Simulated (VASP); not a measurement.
# BeS: convergence, GW0 in imaginary time, energies updated in G on PBE

BeS, F-43m (no. 216), 2 atoms in the cell. PBE, GW; PAW potentials S_GW, Be_GW (PBE set). VASP 6.6.1.

Wanted: quasiparticle gap at the zone centre within 0.1 eV; correction of the gap between the band edges on the mesh within 0.1 eV.

GW scheme: evGW0 low-scaling; Iterations: 4; Orbital cutoff (eV): 300.

Correction of the gap between the band edges on the mesh: the quasiparticle gap less the starting one, each between the band edges on the mesh, wherever they lie.

POSCAR:
```
BeS
1.0
    0.0000000000      2.4250000000      2.4250000000
    2.4250000000      0.0000000000      2.4250000000
    2.4250000000      2.4250000000      0.0000000000
S Be
1 1
Direct
    0.7500000000      0.7500000000      0.7500000000
    0.0000000000      0.0000000000      0.0000000000
```

The series start from Grid for exchange (PRECFOCK): Normal; Frequency points: 12; Response cutoff (eV): 130; Band count (at most all that the basis holds): filled + 1.5 x plane waves under ENCUTGW; k mesh: 2 2 2; Groups of time points: set by MAXMEM. Each series keeps the choices made before it, and each single choice may use up half of a tolerance. Times cover all steps of a run.

## Grid for exchange (PRECFOCK)

| Grid for exchange (PRECFOCK) | Quasiparticle gap at the zone centre (eV) | Correction of the gap between the band edges on the mesh (eV) |
|---|---|---|
| Normal | 7.17 | 1.17 |
| Fast | 7.17 | 1.17 |
| Low | 7.17 | 1.17 |

Chosen: Fast; it ran faster than the first row here, though the host's load varied.

## Frequency points

| Frequency points | Quasiparticle gap at the zone centre (eV) | Correction of the gap between the band edges on the mesh (eV) | Time (s) |
|---|---|---|---|
| 4 | 8.05 | 1.76 | 13 |
| 6 | 7.28 | 1.24 | 22 |
| 8 | 7.08 | 1.13 | 23 |
| 12 | 7.17 | 1.17 | 34 |
| 16 | 7.19 | 1.19 | 48 |
| 20 (reference) | 7.19 | 1.19 | 70 |

Chosen: 12, the loosest value from which every tighter one stays within half of the tolerance.

## Response cutoff (eV)

| Response cutoff (eV) | Quasiparticle gap at the zone centre (eV) | Correction of the gap between the band edges on the mesh (eV) | Time (s) |
|---|---|---|---|
| 50 | 6.89 | 0.74 | 31 |
| 100 | 7.08 | 1.06 | 30 |
| 130 | 7.17 | 1.17 | 34 |
| 150 | 7.22 | 1.23 | 32 |
| 200 (reference) | 7.30 | 1.32 | 34 |

Chosen: 200; the next looser run is off by more than half of the tolerance, so convergence isn't shown beyond this value.

## Band count (at most all that the basis holds)

| Band count (at most all that the basis holds) | Quasiparticle gap at the zone centre (eV) | Correction of the gap between the band edges on the mesh (eV) | Time (s) |
|---|---|---|---|
| filled + 0.15 x plane waves under ENCUTGW | 7.16 | 1.06 | 29 |
| filled + 0.4 x plane waves under ENCUTGW | 7.22 | 1.20 | 29 |
| filled + 0.8 x plane waves under ENCUTGW | 7.27 | 1.29 | 31 |
| filled + 1.5 x plane waves under ENCUTGW | 7.30 | 1.32 | 34 |
| filled + 2.0 x plane waves under ENCUTGW (reference) | 7.32 | 1.33 | 37 |

Chosen: filled + 1.5 x plane waves under ENCUTGW.

## k mesh

| k mesh | Quasiparticle gap at the zone centre (eV) | Correction of the gap between the band edges on the mesh (eV) | Time (s) |
|---|---|---|---|
| 2 2 2 | 7.30 | 1.32 | 34 |
| 4 4 4 (reference) | 7.57 | 1.58 | 266 |

Chosen: 4 4 4; the next looser run is off by more than half of the tolerance, so convergence isn't shown beyond this value.

## Groups of time points

| Groups of time points | Quasiparticle gap at the zone centre (eV) | Correction of the gap between the band edges on the mesh (eV) | Time (s) |
|---|---|---|---|
| set by MAXMEM | 7.57 | 1.58 | 266 |
| 2 | 7.57 | 1.58 | 289 |
| 4 | 7.57 | 1.58 | 262 |

Chosen: set by MAXMEM; no other choice that stays within half of the tolerance saves 30 % of the time.

Also changed on the way: bands in all (NBANDS): 276.

A joint check of all choices isn't shown.

## The input

INCAR.step1:
```
SYSTEM = BeS
PREC = Accurate
ENCUT = 300
ISMEAR = 0
SIGMA = 0.05
LASPH = .TRUE.
LREAL = .FALSE.
GGA = PE
ALGO = Normal
EDIFF = 1E-8
NELM = 150
LWAVE = .TRUE.
LCHARG = .FALSE.
```

INCAR.step2, as INCAR.step1 but for:
```
- ALGO = Normal
- NELM = 150
+ ALGO = Exact
+ NELM = 1
+ ISTART = 1
+ NBANDS = 276
+ LOPTICS = .TRUE.
```

INCAR.step3:
```
SYSTEM = BeS
PREC = Accurate
ENCUT = 300
ISMEAR = 0
SIGMA = 0.05
LASPH = .TRUE.
LREAL = .FALSE.
GGA = PE
ALGO = EVGW0R
NBANDS = 276
NBANDSGW = 8
ENCUTGW = 200
NOMEGA = 12
PRECFOCK = Fast
ISTART = 1
LWAVE = .FALSE.
LCHARG = .FALSE.
NELMGW = 4
MAXMEM = 1800
LFOCKSTD = .TRUE.
```

KPOINTS:
```
Automatic mesh
0
Gamma
  4 4 4
  0 0 0
```

Commands (each step's output is kept before the next begins):
```
cat potpaw_PBE.64/S_GW/POTCAR potpaw_PBE.64/Be_GW/POTCAR > POTCAR
cp INCAR.step1 INCAR
mpirun -np 4 vasp_std > vasp.out
cp INCAR.step2 INCAR
mpirun -np 4 vasp_std > vasp.out
cp INCAR.step3 INCAR
mpirun -np 4 vasp_std > vasp.out
```

The chosen input took VASP 6.6.1 266 s on 4 cores (AMD EPYC 9R45 (Zen 5)), a shared host.

## An input that fails: NCORE = 2 in the GW step

It stopped.

Changes against the starting input:
```
(step 3)
+ NCORE = 2
```
